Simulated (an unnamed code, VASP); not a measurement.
# Cross-check of NaBi between VASP and the unnamed code, part 2 of 2

Aim: how closely do two programs agree when they are given the same cell, functional and k mesh? The cell is taken from a series of runs on this material, whose earlier steps may have relaxed, scaled, displaced or heated it; both programs get it as it stands.

VASP 6.6.1 and the unnamed code.

So far: The structure; the unnamed code: relaxation of cell and atoms, LDA.

## Step 3: VASP: relaxation of cell and atoms, LDA

Level of this step: VASP Kohn-Sham DFT of a periodic cell, LDA, VASP PAW LDA potentials, recommended; plane waves and PAW (Na_pv, Bi_d) (VASP).

The same cell, functional (in two slightly different forms), mesh and smearing now go to VASP, with its own data sets.

Lines of VASP's logs that name or quote its potential files are left out.

File INCAR:

```
  PREC = Accurate
  ENCUT = 600
  EDIFF = 1E-6
  ISMEAR = 1
  SIGMA = 0.2
  LREAL = False
  LASPH = True
  NELM = 100
  ALGO = Normal
  ISIF = 3
  LWAVE = False
  LCHARG = False
  IBRION = 2
  NSW = 80
  EDIFFG = -0.001
```

File POSCAR:

```
NaBi
1.0
    3.3814033219      0.0000000000      0.0000000000
    0.0000000000      3.3814033219      0.0000000000
    0.0000000000      0.0000000000      4.8413209225
Na Bi
1 1
Direct
    0.5000000000      0.5000000000      0.5000000000
    0.0000000000      0.0000000000      0.0000000000
```

File KPOINTS:

```
regular mesh
0
Gamma
  8 8 6
```

PAW data sets: Na_pv and Bi_d (LDA family, release 64).

The run is started by

```console
> mpirun -np 1 vasp_std > vasp.out
```

Numbers of over 12 decimals in the logs are rounded to 6 here.

The program printed:

```text
[banner, memory and clock lines left out]
POSCAR found type information on POSCAR NaBi
 POSCAR found :  2 types and       2 ions
 LDA part: xc-table for (Slater(with rela. corr.)+CA(PZ))
 , standard interpolation
 POSCAR, INCAR and KPOINTS ok, starting setup
 FFT: planning ... GRIDC
 FFT: planning ... GRID_SOFT
 FFT: planning ... GRID
 WAVECAR not read
 entering main loop
N       E                     dE             d eps       ncg     rms          rms(c)
DAV:   1     0.188150186458E+03    0.18815E+03   -0.13125E+04  1800   0.188E+03
DAV:   2     0.444020713688E+01   -0.18371E+03   -0.18241E+03  1835   0.427E+02
DAV:   3    -0.649347136876E+01   -0.10934E+02   -0.10846E+02  2276   0.121E+02
DAV:   4    -0.674299210232E+01   -0.24952E+00   -0.24936E+00  2121   0.200E+01
DAV:   5    -0.675403194837E+01   -0.11040E-01   -0.11040E-01  2591   0.350E+00    0.982E-01
DAV:   6    -0.672405288071E+01    0.29979E-01   -0.22523E-02  2375   0.209E+00    0.555E-01
DAV:   7    -0.670905149937E+01    0.15001E-01   -0.30852E-02  2178   0.209E+00    0.136E-01
DAV:   8    -0.670893243062E+01    0.11907E-03   -0.26318E-03  2150   0.753E-01    0.252E-02
DAV:   9    -0.670890559118E+01    0.26839E-04   -0.19176E-04  2325   0.227E-01    0.122E-02
DAV:  10    -0.670890361317E+01    0.19780E-05   -0.13971E-05  2692   0.516E-02    0.233E-03
DAV:  11    -0.670890362947E+01   -0.16307E-07   -0.52386E-07  1222   0.765E-03
   1 F= -.67089036E+01 E0= -.67084838E+01  d E =-.670890E+01
[... from here on, the cycles between the ionic steps are left out ...]
   2 F= -.67188547E+01 E0= -.67184235E+01  d E =-.995103E-02
   3 F= -.67191120E+01 E0= -.67186735E+01  d E =-.102084E-01
   4 F= -.67191107E+01 E0= -.67186711E+01  d E =-.102071E-01
   5 F= -.67190826E+01 E0= -.67186408E+01  d E =-.101790E-01
   6 F= -.67193803E+01 E0= -.67190021E+01  d E =-.297693E-03
  11 F= -.67195995E+01 E0= -.67193446E+01  d E =-.516907E-03
  12 F= -.67195997E+01 E0= -.67193401E+01  d E =-.517032E-03
  13 F= -.67196400E+01 E0= -.67193873E+01  d E =-.403723E-04
  14 F= -.67196445E+01 E0= -.67193902E+01  d E =-.448244E-04
  15 F= -.67196412E+01 E0= -.67193854E+01  d E =-.414959E-04
  16 F= -.67196396E+01 E0= -.67193836E+01  d E =-.399619E-04
  17 F= -.67196407E+01 E0= -.67193849E+01  d E =-.410731E-04
  18 F= -.67196423E+01 E0= -.67193883E+01  d E =-.154748E-05
  19 F= -.67196441E+01 E0= -.67193956E+01  d E =-.335990E-05
  20 F= -.67196442E+01 E0= -.67193959E+01  d E =-.126078E-06
  21 F= -.67196438E+01 E0= -.67193957E+01  d E =0.254578E-06
  22 F= -.67196438E+01 E0= -.67193957E+01  d E =0.287914E-06
  23 F= -.67196438E+01 E0= -.67193957E+01  d E =0.275803E-06
  24 F= -.67196440E+01 E0= -.67193957E+01  d E =-.162350E-06
  25 F= -.67196442E+01 E0= -.67193951E+01  d E =-.353217E-06
  26 F= -.67196442E+01 E0= -.67193950E+01  d E =-.368038E-06
  27 F= -.67196442E+01 E0= -.67193950E+01  d E =-.406890E-06
  28 F= -.67196443E+01 E0= -.67193948E+01  d E =-.486351E-06
  29 F= -.67196443E+01 E0= -.67193942E+01  d E =-.432371E-06
  30 F= -.67196443E+01 E0= -.67193942E+01  d E =-.442365E-06
  31 F= -.67196443E+01 E0= -.67193942E+01  d E =-.443011E-06
  32 F= -.67196443E+01 E0= -.67193944E+01  d E =-.481073E-06
  33 F= -.67196443E+01 E0= -.67193945E+01  d E =-.445537E-06
  34 F= -.67196443E+01 E0= -.67193946E+01  d E =-.434881E-06
       N       E                     dE             d eps       ncg     rms          rms(c)
DAV:   1    -0.671964430734E+01   -0.45499E-07   -0.12355E-06   900   0.127E-02    0.898E-04
DAV:   2    -0.671964429687E+01    0.10464E-07   -0.20130E-07   900   0.599E-03
  35 F= -.67196443E+01 E0= -.67193945E+01  d E =-.396185E-07
[... lines that VASP prints between these steps are left out, but for these:]
 ZBRENT: extrapolating
 ZBRENT: increasing intervall
 ZBRENT: bracketing found
 ZBRENT: accuracy reached
 ZBRENT: increasing intervall
 ZBRENT: bracketing found
 ZBRENT: interpolating
 ZBRENT: interpolating
 ZBRENT: interpolating
 ZBRENT: bisectioning
 ZBRENT: interpolating
 ZBRENT: interpolating
 ZBRENT: interpolating
 ZBRENT: accuracy reached
 ZBRENT: can't locate minimum, use default step
 ZBRENT: can't locate minimum, use default step
 ZBRENT: extrapolating
 ZBRENT: bracketing found
 ZBRENT: interpolating
 ZBRENT: accuracy reached
 ZBRENT: can't locate minimum, use default step
 ZBRENT: extrapolating
 ZBRENT: increasing intervall
 ZBRENT: increasing intervall
 ZBRENT: increasing intervall
 ZBRENT: bracketing found
 ZBRENT: interpolating
 ZBRENT: interpolating
 ZBRENT: bisectioning
 ZBRENT: bisectioning
 ZBRENT: interpolating
 ZBRENT: accuracy reached
 ZBRENT: can't locate minimum, use default step
 reached required accuracy - stopping structural energy minimisation
```

OUTCAR, selected parts (step 3):

```text
 ion  position               nearest neighbor table
   1  0.500  0.500  0.500-
   2  0.000  0.000  0.000-

----------------------------------------------------------------------------------------

  volume of cell :      55.3551

  direct lattice vectors                    reciprocal lattice vectors
     3.381403322  0.000000000  0.000000000     0.295735204  0.000000000  0.000000000
     0.000000000  3.381403322  0.000000000     0.000000000  0.295735204  0.000000000
     0.000000000  0.000000000  4.841320922     0.000000000  0.000000000  0.206555198

 Following reciprocal coordinates:
            Coordinates               Weight
  0.000000  0.000000  0.000000      1.000000
  0.125000  0.000000  0.000000      4.000000
  0.250000  0.000000  0.000000      4.000000
  0.375000  0.000000  0.000000      4.000000
  0.500000  0.000000  0.000000      2.000000
  0.125000  0.125000  0.000000      4.000000
  0.250000  0.125000  0.000000      8.000000
  0.375000  0.125000  0.000000      8.000000
  0.500000  0.125000  0.000000      4.000000
  0.250000  0.250000  0.000000      4.000000
  0.375000  0.250000  0.000000      8.000000
  0.500000  0.250000  0.000000      4.000000
  0.375000  0.375000  0.000000      4.000000
  0.500000  0.375000  0.000000      4.000000
  0.500000  0.500000  0.000000      1.000000
  0.000000  0.000000  0.166667      2.000000
  0.125000  0.000000  0.166667      8.000000
  0.250000  0.000000  0.166667      8.000000
  0.375000  0.000000  0.166667      8.000000
  0.500000  0.000000  0.166667      4.000000
  0.125000  0.125000  0.166667      8.000000
  0.250000  0.125000  0.166667     16.000000
  0.375000  0.125000  0.166667     16.000000
  0.500000  0.125000  0.166667      8.000000
 [... further k-points ...]
   k-points           NKPTS =     60   k-points in BZ     NKDIM =     60   number of bands    NBANDS=     15
   number of dos      NEDOS =    301   number of ions     NIONS =      2
   total plane-waves  NPLWV =  31360
   dimension x,y,z NGX =    28 NGY =   28 NGZ =   40
[...]
15      11.1109      0.00000

 k-point    12 :       0.5000    0.2500    0.0000
  band No.  band energies     occupation
      1     -19.4210      2.00000
      2     -19.3868      2.00000
      3     -19.3716      2.00000
      4     -17.5300      2.00000
      5     -17.4545      2.00000
      6     -17.4421      2.00000
      7     -17.4165      2.00000
      8     -17.3305      2.00000
      9      -4.8052      2.00000
     10       1.1803      2.00000
     11       5.2362     -0.06651
     12       5.5280     -0.00051
     13       9.0634      0.00000
     14       9.9431      0.00000
     15      10.3679      0.00000

 k-point    13 :       0.3750    0.3750    0.0000
  band No.  band energies     occupation
      1     -19.4095      2.00000
      2     -19.4080      2.00000
      3     -19.3690      2.00000
      4     -17.5478      2.00000
      5     -17.4433      2.00000
      6     -17.4426      2.00000
      7     -17.3759      2.00000
      8     -17.3471      2.00000
      9      -4.5183      2.00000
     10       2.7007      2.00000
     11       2.8007      2.00000
     12       5.8820     -0.00000
     13       8.9186     -0.00000
     14       9.1549      0.00000
     15      11.6619      0.00000

 k-point    14 :       0.5000    0.3750    0.0000
  band No.  band energies     occupation
      1     -19.4173      2.00000
      2     -19.4073      2.00000
      3     -19.3675      2.00000
      4     -17.5595      2.00000
      5     -17.4536      2.00000
      6     -17.4425      2.00000
      7     -17.3593      2.00000
      8     -17.3287      2.00000
      9      -4.1605      2.00000
     10       1.8993      2.00000
     11       3.1492      2.00000
     12       6.2961     -0.00000
     13       8.1562     -0.00000
     14       9.9235      0.00000
     15      11.1323      0.00000

 [... further k-points ...]

------------------------ aborting loop because EDIFF is reached ----------------------------------------

  FORCE on cell =-STRESS in cart. coord.  units (eV):
  Direction    XX          YY          ZZ          XY          YZ          ZX
  --------------------------------------------------------------------------------------
  augment   178.01633   178.01633   176.73797    -0.00000    -0.00000     0.00000
  -------------------------------------------------------------------------------------
  Total       -0.0005464     -0.0005464      0.0019398      0.0000000      0.0000000     -0.0000000
  in kB       -0.0165127     -0.0165127      0.0586250      0.0000000      0.0000000     -0.0000000
  external PRESSURE =       0.0085332 kB  Pullay stress =       0.0000000 kB

 VOLUME and BASIS-vectors are now :
 -----------------------------------------------------------------------------
  energy-cutoff  :      600.00
  volume of cell :       53.01
      direct lattice vectors                 reciprocal lattice vectors
     3.346994941  0.000000000  0.000000000     0.298775474  0.000000000  0.000000000
    -0.000000000  3.346994941  0.000000000     0.000000000  0.298775474 -0.000000000
    -0.000000000  0.000000000  4.732375004    -0.000000000 -0.000000000  0.211310388

 POSITION                                       TOTAL-FORCE (eV/Angst)
 -----------------------------------------------------------------------------------
      1.67350      1.67350      2.36619        -0.000000      0.000000      0.000000
      0.00000      0.00000      0.00000         0.000000     -0.000000      0.000000
 -----------------------------------------------------------------------------------
    total drift:                               -0.000000      0.000000      0.000000

  FREE ENERGIE OF THE ION-ELECTRON SYSTEM (eV)
  ---------------------------------------------------
  free  energy   TOTEN  =        -6.7196442969 eV

  energy  without entropy=       -6.7188949520  energy(sigma->0) =       -6.71939452

 reached required accuracy - stopping structural energy minimisation

[... 10 further parts left out ...]
```

CONTCAR:

```
NaBi
   1.00000000000000
     3.3469949414691671    0.0000000000000000    0.0000000000000000
    -0.0000000000000000    3.3469949414691671    0.0000000000000000
    -0.0000000000000001    0.0000000000000000    4.7323750041694161
  Na              Bi
     1     1
Direct
     0.5000000000000000    0.5000000000000000    0.5000000000000000
     0.0000000000000000    0.0000000000000000    0.0000000000000000
```

## Step 4: Differences

Known differences besides the potentials themselves: the two LDA forms differ slightly; the data sets hold 24 valence electrons in the unnamed code (on its default PAW (the set named soft_2) files) and 22 in VASP; the cutoff is 420 eV in the unnamed code and 600 eV in VASP; VASP's log shows a relativistic correction to its local exchange, the unnamed code's none; the unnamed code adds a Pulay correction to the stress that steers its cell, VASP none. Total energies have different zeros and are not compared.

Both answers:

| quantity | unnamed code | VASP | difference |
| --- | --- | --- | --- |
| volume (Å³) | 52.92 | 53.01 | -0.18 % |
| edge a after relaxation, in the typed setting (Å) | 3.345 | 3.347 | -0.07 % |
| edge c after relaxation, in the typed setting (Å) | 4.731 | 4.732 | -0.03 % |

## Step 5: What came out

| Property | Result |
| --- | --- |
| difference in volume (relaxation of cell and atoms, LDA) | -0.18 % |

In words: The difference in volume is -0.18 % (relaxation of cell and atoms, LDA), within the 1.2 % picked in this series as the mark of a large difference, as far as the stopping tolerances let one tell. The data sets hold unlike numbers of valence electrons (24 in the unnamed code and 22 in VASP), so part of the differences may come from the potentials. How closely two codes agree says nothing of how well the functional describes the real material.

[Lines on the potential files, build, host, timing and source positions are cut from VASP's logs without a mark.]

[Logs are printed without paths, hosts, clocks, repeated set-up lines and the standing remarks that a program may print on its own settings, such as how far it seeks lower states.]

[Hosts, paths, dates, database ids (printed as entryN), source tags and the programs' standing remarks are cut or masked in the printed files.]

[VASP runs that did not converge can be left out without a line of their own.]
